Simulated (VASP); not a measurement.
# CrPbO3 (Pm-3m) in VASP: single point with PBEsol

Aim: the single point of CrPbO3 with PBEsol.

Everything below comes from runs of VASP 6.6.1. Logs are shortened: lines on timing, memory, paths and dates and some standing lists are left out, and cuts for length are marked.

### 1 The cell of the first run

The structure is cubic, space group Pm-3m (No. 221). The conventional cell has a = 3.917 Å, b = 3.917 Å, c = 3.917 Å, α = 90.00°, β = 90.00°, γ = 90.00°. Within 2.6 Å of Cr (site symmetry m-3m) lie 6 O at 1.96 Å. Pb (site symmetry m-3m) has 12 O at 2.77 Å and 8 Cr at 3.39 Å within 3.7 Å. O (site symmetry 4/mmm) has 2 Cr at 1.96 Å within 2.6 Å.

### 2 Single point, PBEsol, collinear spin, ferromagnetic start

The input, INCAR:

```
PREC = Accurate
ENCUT = 600
EDIFF = 1E-6
ISMEAR = -1
SIGMA = 0.05
LREAL = False
LASPH = True
NELM = 200
ALGO = Normal
ISIF = 2
LWAVE = False
LCHARG = True
ISPIN = 2
MAGMOM = 3.9 0 0 0 0
LORBIT = 11
LMAXMIX = 4
GGA = PS
LELF = True
LVHAR = True
NBANDS = 34
GGA_COMPAT = False
```

The input, KPOINTS:

```
Automatic mesh
0
Gamma
  4 4 4
  0.5 0.5 0.5
```

The input, POSCAR:

```
CrPbO3
1.0
    3.9170570000      0.0000000000      0.0000000000
    0.0000000000      3.9170570000      0.0000000000
    0.0000000000      0.0000000000      3.9170570000
Cr Pb O
1 1 3
Direct
    0.0000000000      0.0000000000      0.0000000000
    0.5000000000      0.5000000000      0.5000000000
    0.0000000000      0.0000000000      0.5000000000
    0.0000000000      0.5000000000      0.0000000000
    0.5000000000      0.0000000000      0.0000000000
```

Potentials or basis: VASP PAW PBE potentials, release 64 (Cr_pv, Pb_d, O).

Command:

```sh
$ cat potpaw_PBE.64/Cr_pv/POTCAR potpaw_PBE.64/Pb_d/POTCAR potpaw_PBE.64/O/POTCAR > POTCAR
$ mpirun -np 1 vasp_std > vasp.out
```

OUTCAR:

```text
PREC = Accurate
   ENCUT = 600
   EDIFF = 1E-6
   ISMEAR = -1
   LREAL = False
   LASPH = True
   NELM = 200
   ISIF = 2
   ISPIN = 2
   LORBIT = 11
   GGA = PS

 ion  position               nearest neighbor table
   1  0.000  0.000  0.000-   3 1.96   4 1.96   5 1.96   3 1.96   4 1.96   5 1.96   2 3.39   2 3.39
                             2 3.39   2 3.39   2 3.39   2 3.39   2 3.39   2 3.39
   2  0.500  0.500  0.500-   3 2.77   4 2.77   5 2.77   4 2.77   5 2.77   3 2.77   5 2.77   5 2.77
                             3 2.77   4 2.77   4 2.77   3 2.77   1 3.39   1 3.39   1 3.39   1 3.39
   3  0.000  0.000  0.500-   1 1.96   1 1.96   2 2.77   2 2.77   2 2.77   2 2.77
   4  0.000  0.500  0.000-   1 1.96   1 1.96   2 2.77   2 2.77   2 2.77   2 2.77
   5  0.500  0.000  0.000-   1 1.96   1 1.96   2 2.77   2 2.77   2 2.77   2 2.77

  LATTYP: Found a simple cubic cell.
 ALAT       =     3.9170570000

  Lattice vectors:

 A1 = (   3.9170570000,   0.0000000000,   0.0000000000)
 A2 = (   0.0000000000,   3.9170570000,   0.0000000000)
 A3 = (   0.0000000000,   0.0000000000,   3.9170570000)

Analysis of symmetry for initial positions (statically):
=====================================================================
 Subroutine PRICEL returns:
 Original cell was already a primitive cell.

 Routine SETGRP: Setting up the symmetry group for a
 simple cubic supercell.

 Subroutine GETGRP returns: Found 48 space group operations
 (whereof 48 operations were pure point group operations)
 out of a pool of 48 trial point group operations.

The static configuration has the point symmetry O_h .

Analysis of symmetry for dynamics (positions and initial velocities):
=====================================================================
 Subroutine PRICEL returns:
 Original cell was already a primitive cell.

 Routine SETGRP: Setting up the symmetry group for a
 simple cubic supercell.

 Subroutine GETGRP returns: Found 48 space group operations
 (whereof 48 operations were pure point group operations)
 out of a pool of 48 trial point group operations.

The dynamic configuration has the point symmetry O_h .

Analysis of structural, dynamic, and magnetic symmetry:
=====================================================================
 Subroutine PRICEL returns:
 Original cell was already a primitive cell.

 Routine SETGRP: Setting up the symmetry group for a
 simple cubic supercell.

 Subroutine GETGRP returns: Found 48 space group operations
 (whereof 48 operations were pure point group operations)
 out of a pool of 48 trial point group operations.

The overall configuration has the point symmetry O_h .

 Subroutine INISYM returns: Found 48 space group operations
 (whereof 48 operations are pure point group operations),
 and found     1 'primitive' translations

----------------------------------------------------------------------------------------

                                     Primitive cell

  volume of cell :      60.1007

  direct lattice vectors                    reciprocal lattice vectors
     3.917057000  0.000000000  0.000000000     0.255293706  0.000000000  0.000000000
     0.000000000  3.917057000  0.000000000     0.000000000  0.255293706  0.000000000
     0.000000000  0.000000000  3.917057000     0.000000000  0.000000000  0.255293706

  length of vectors
     3.917057000  3.917057000  3.917057000     0.255293706  0.255293706  0.255293706

  position of ions in fractional coordinates (direct lattice)
     0.000000000  0.000000000  0.000000000
     0.500000000  0.500000000  0.500000000
     0.000000000  0.000000000  0.500000000
     0.000000000  0.500000000  0.000000000
     0.500000000  0.000000000  0.000000000

  ion indices of the primitive-cell ions
   primitive index   ion index
                 1           1
                 2           2
                 3           3
                 4           4
                 5           5

----------------------------------------------------------------------------------------

 KPOINTS: Automatic mesh

Automatic generation of k-mesh.
 Grid dimensions read from file:
 generate k-points for:    4    4    4

 Generating k-lattice:

  Cartesian coordinates                     Fractional coordinates (reciprocal lattice)
     0.063823427  0.000000000  0.000000000     0.250000000  0.000000000  0.000000000
     0.000000000  0.063823427  0.000000000     0.000000000  0.250000000  0.000000000
     0.000000000  0.000000000  0.063823427     0.000000000  0.000000000  0.250000000

  Length of vectors
     0.063823427  0.063823427  0.063823427

  Shift w.r.t. Gamma in fractional coordinates (k-lattice)
     0.500000000  0.500000000  0.500000000

 Subroutine IBZKPT returns following result:
 ===========================================

 Found      4 irreducible k-points:

 Following reciprocal coordinates:
            Coordinates               Weight
  0.125000  0.125000  0.125000      8.000000
  0.375000  0.125000  0.125000     24.000000
  0.375000  0.375000  0.125000     24.000000
  0.375000  0.375000  0.375000      8.000000
   k-points           NKPTS =      4   k-points in BZ     NKDIM =      4   number of bands    NBANDS=     34
   number of dos      NEDOS =    301   number of ions     NIONS =      5
   total plane-waves  NPLWV =  32768
   dimension x,y,z NGX =    32 NGY =   32 NGZ =   32
   dimension x,y,z NGXF=    64 NGYF=   64 NGZF=   64
   ions per type =               1   1   3
   NGX,Y,Z   is equivalent  to a cutoff of  13.58, 13.58, 13.58 a.u.
   NGXF,Y,Z  is equivalent  to a cutoff of  27.16, 27.16, 27.16 a.u.
 SYSTEM =  unknown system
   PREC   = accura    normal or accurate (medium, high low for compatibility)
   ISTART =      0    job   : 0-new  1-cont  2-samecut
   ICHARG =      2    charge: 1-file 2-atom 10-const
   ISPIN  =      2    spin polarized calculation?
   LNONCOLLINEAR =      F non collinear calculations
   LSORBIT =      F    spin-orbit coupling
   LASPH  =      T    aspherical Exc in radial PAW
   ENCUT  =  600.0 eV  44.10 Ry    6.64 a.u.   7.82  7.82  7.82*2*pi/ulx,y,z
   NELM   =    200;   NELMIN=  2; NELMDL= -5     # of ELM steps
   EDIFF  = 0.1E-05   stopping-criterion for ELM
   LREAL  =      F    real-space projection
   EDIFFG = 0.1E-04   stopping-criterion for IOM
   NSW    =      0    number of steps for IOM
   IBRION =     -1    ionic relax: 0-MD 1-quasi-New 2-CG
   NFREE  =      0    steps in history (QN), initial steepest desc. (CG)
   ISIF   =      2    stress and relaxation
   ISYM   =      2    0-nonsym 1-usesym 2-fastsym
   POTIM  = 0.5000    time-step for ionic-motion
   TEBEG  =    0.0;   TEEND  =   0.0 temperature during run
   PSTRESS=    0.0 pullay stress
   NELECT =      44.0000    total number of electrons
   NUPDOWN=      -1.0000    fix difference up-down
   EMIN   =  10.00;   EMAX   =-10.00  energy-range for DOS
   EFERMI =   0.00;   METHOD = LEGACY
   ISMEAR =    -1;   SIGMA  =   0.05  broadening in eV -4-tet -1-fermi 0-gaus
   EFERMI_NEDOS =   21; number of points for ismear=-14 and -15
   IALGO  =     38    algorithm
   IMIX   =      4    mixing-type and parameters
     AMIX     =   0.40;   BMIX     =  1.00
     AMIX_MAG =   1.60;   BMIX_MAG =  1.00
  volume/ion in A,a.u.               =      12.02        81.12
  Fermi-wavevector in a.u.,A,eV,Ry     =   1.475477  2.788248 29.620331  2.177033
  Thomas-Fermi vector in A             =   2.590122
   LORBIT       =     11    0 simple, 1 ext, 2 COOP (PROOUT), +10 PAW based schemes
   GGA     = PS    functional components
   LHFCALC =     F    Hartree Fock is set to
   AEXX    =    0.0000 exact exchange contribution
   IVDW    =     0    specifies the selected vdW correction
   LEPSILON=     F    determine dielectric tensor
   LRPA    =     F    only Hartree local field effects (RPA)
 spin polarized calculation
  energy-cutoff  :      600.00
  volume of cell :       60.10
 maximum number of plane-waves:      2010
 NGX is ok and might be reduce to    32
   NGX = 15   NGY = 15   NGZ = 15

 number of electron      43.9999983 magnetization       1.9999118

 Free energy of the ion-electron system (eV)
  ---------------------------------------------------
  ext. energy  EPLUGINS =         0.00000000
  ---------------------------------------------------
  free energy    TOTEN  =       -37.60740848 eV

  energy without entropy =      -37.57367290  energy(sigma->0) =      -37.59054069

 E-fermi :   6.6445     XC(G=0): -11.9521

 val. band max:        6.6107881439   @ k =   0.3750   0.3750   0.1250
 cond. band min:       6.8427362950   @ k =   0.3750   0.1250   0.1250
 fundamental gap:      0.2319481512
 Fermi energy:         6.6445218938

 spin component 1

 k-point     1 :       0.1250    0.1250    0.1250
  band No.  band energies     occupation
      1     -38.0979      1.00000
      2     -38.0979      1.00000
      3     -38.0979      1.00000
      4     -12.0584      1.00000
      5     -10.8223      1.00000
      6     -10.8223      1.00000
[... 26 lines left out ...]
     33      17.6333      0.00000
     34      20.9255      0.00000

 k-point     2 :       0.3750    0.1250    0.1250
  band No.  band energies     occupation
      1     -38.1047      1.00000
      2     -38.0975      1.00000
      3     -38.0975      1.00000
      4     -11.6609      1.00000
      5     -10.8904      1.00000
      6     -10.7293      1.00000
[... 26 lines left out ...]
     33      20.3123      0.00000
     34      20.3349      0.00000

 k-point     3 :       0.3750    0.3750    0.1250
  band No.  band energies     occupation
      1     -38.1043      1.00000
      2     -38.1043      1.00000
      3     -38.0972      1.00000
      4     -11.3940      1.00000
      5     -10.8218      1.00000
      6     -10.7970      1.00000
[... 26 lines left out ...]
     33      19.7351      0.00000
     34      20.1041      0.00000

 k-point     4 :       0.3750    0.3750    0.3750
  band No.  band energies     occupation
      1     -38.1040      1.00000
      2     -38.1039      1.00000
      3     -38.1039      1.00000
      4     -11.1305      1.00000
      5     -10.9215      1.00000
      6     -10.9215      1.00000
[... 26 lines left out ...]
     33      17.9442      0.00000
     34      20.7194      0.00000
 Fermi energy:         6.6445218938

 spin component 2

 k-point     1 :       0.1250    0.1250    0.1250
  band No.  band energies     occupation
      1     -35.9607      1.00000
      2     -35.9606      1.00000
      3     -35.9606      1.00000
      4     -12.0611      1.00000
      5     -10.8442      1.00000
      6     -10.8442      1.00000
[... 26 lines left out ...]
     33      18.3352      0.00000
     34      21.2676      0.00000

 k-point     2 :       0.3750    0.1250    0.1250
  band No.  band energies     occupation
      1     -35.9696      1.00000
      2     -35.9602      1.00000
      3     -35.9602      1.00000
      4     -11.6690      1.00000
      5     -10.9115      1.00000
      6     -10.7528      1.00000
[... 26 lines left out ...]
     33      20.5307      0.00000
     34      20.5779      0.00000

 k-point     3 :       0.3750    0.3750    0.1250
  band No.  band energies     occupation
      1     -35.9691      1.00000
      2     -35.9691      1.00000
      3     -35.9598      1.00000
      4     -11.4065      1.00000
      5     -10.8440      1.00000
      6     -10.8201      1.00000
[... 26 lines left out ...]
     33      19.9756      0.00000
     34      20.3745      0.00000

 k-point     4 :       0.3750    0.3750    0.3750
  band No.  band energies     occupation
      1     -35.9687      1.00000
      2     -35.9687      1.00000
      3     -35.9687      1.00000
      4     -11.1474      1.00000
      5     -10.9420      1.00000
      6     -10.9420      1.00000
[... 26 lines left out ...]
     33      18.2846      0.00000
     34      20.9939      0.00000

------------------------ aborting loop because EDIFF is reached ----------------------------------------

  FORCE on cell =-STRESS in cart. coord.  units (eV):
  Direction    XX          YY          ZZ          XY          YZ          ZX
  --------------------------------------------------------------------------------------
  -------------------------------------------------------------------------------------
  Total       -4.3784799     -4.3784799     -4.3784799      0.0000000     -0.0000000     -0.0000000
  in kB     -116.7224164   -116.7224164   -116.7224164      0.0000000     -0.0000000     -0.0000000
  external PRESSURE =    -116.7224164 kB  Pullay stress =       0.0000000 kB

 VOLUME and BASIS-vectors are now :
 -----------------------------------------------------------------------------
  energy-cutoff  :      600.00
  volume of cell :       60.10
      direct lattice vectors                 reciprocal lattice vectors
     3.917057000  0.000000000  0.000000000     0.255293706  0.000000000  0.000000000
     0.000000000  3.917057000  0.000000000     0.000000000  0.255293706  0.000000000
     0.000000000  0.000000000  3.917057000     0.000000000  0.000000000  0.255293706

 POSITION                                       TOTAL-FORCE (eV/Angst)
 -----------------------------------------------------------------------------------
      0.00000      0.00000      0.00000         0.000000      0.000000      0.000000
      1.95853      1.95853      1.95853         0.000000      0.000000      0.000000
      0.00000      0.00000      1.95853         0.000000      0.000000      0.000000
      0.00000      1.95853      0.00000         0.000000      0.000000      0.000000
      1.95853      0.00000      0.00000         0.000000      0.000000      0.000000
 -----------------------------------------------------------------------------------
    total drift:                                0.000000      0.000000     -0.000000

  FREE ENERGIE OF THE ION-ELECTRON SYSTEM (eV)
  ---------------------------------------------------
  free  energy   TOTEN  =       -37.6074084792 eV

  energy  without entropy=      -37.5736728956  energy(sigma->0) =      -37.59054069

 total charge

# of ion       s       p       d       tot
------------------------------------------
    1        0.318   6.386   3.979  10.682
    2        1.501   0.359   9.862  11.722
    3        1.562   3.383   0.000   4.946
    4        1.562   3.383   0.000   4.946
    5        1.562   3.383   0.000   4.946
--------------------------------------------------
tot          6.506  16.895  13.841  37.242

 magnetization (x)

# of ion       s       p       d       tot
------------------------------------------
    1        0.009   0.011   1.997   2.016
    2       -0.024   0.016  -0.000  -0.008
    3       -0.001  -0.035   0.000  -0.036
    4       -0.001  -0.035   0.000  -0.036
    5       -0.001  -0.035   0.000  -0.036
--------------------------------------------------
tot         -0.018  -0.078   1.996   1.900
```

Run time: 40 s. Hardware: 1 thread of Intel Xeon (Emerald Rapids), shared host; peak memory 0.21 GiB.

What came out:

```
Free energy                                           : -37.6074 eV
Pressure                                              : -11.7 GPa
Band gap on the k mesh                                : zero (filled and empty bands overlap)
Net moment                                            : 2.00 μB per cell
Site moments                                          : Cr +2.02; Pb -0.01; O -0.04 μB
Valence electrons inside the program's atomic spheres : Cr 10.68; Pb 11.72; O 4.95
```

Levels at points of the mesh, in eV from the Fermi level:
Spin up:
| k point | band 19 | band 20 | band 21 | band 22 | band 23 | band 24 | band 25 | band 26 | band 27 | band 28 |
| --- | --- | --- | --- | --- | --- | --- | --- | --- | --- | --- |
| (0.12, 0.12, 0.12) | -2.21 | -2.21 | -2.05 | -0.95 | -0.95 | -0.75 | 1.12 | 1.12 | 4.69 | 5.26 |
Spin down:
```
           k point  band 18  band 19  band 20  band 21  band 22  band 23  band 24  band 25
(0.12, 0.12, 0.12)    -2.13    -2.13    -2.06    -2.03     0.99     0.99     1.00     2.26
```

Caveat: the k points lie up to 0.40 Å⁻¹ apart, too coarse for converged energies and pressures of a metal; the PAW data sets were made with another functional, which shifts forces and pressure a little; spin-orbit coupling is left out, which moves the levels of the heavy elements; a cell with one magnetic atom can't hold antiferromagnetic order, which such compounds often take; semilocal functionals often make such compounds metallic where correlation or magnetic order opens a gap, which also shifts bond lengths. With open d or f shells a metallic result of PBEsol can be an artefact of self-interaction; +U or a hybrid may open a gap.

The gap in the log of VASP goes by the Fermi energy; the results here count the filled bands.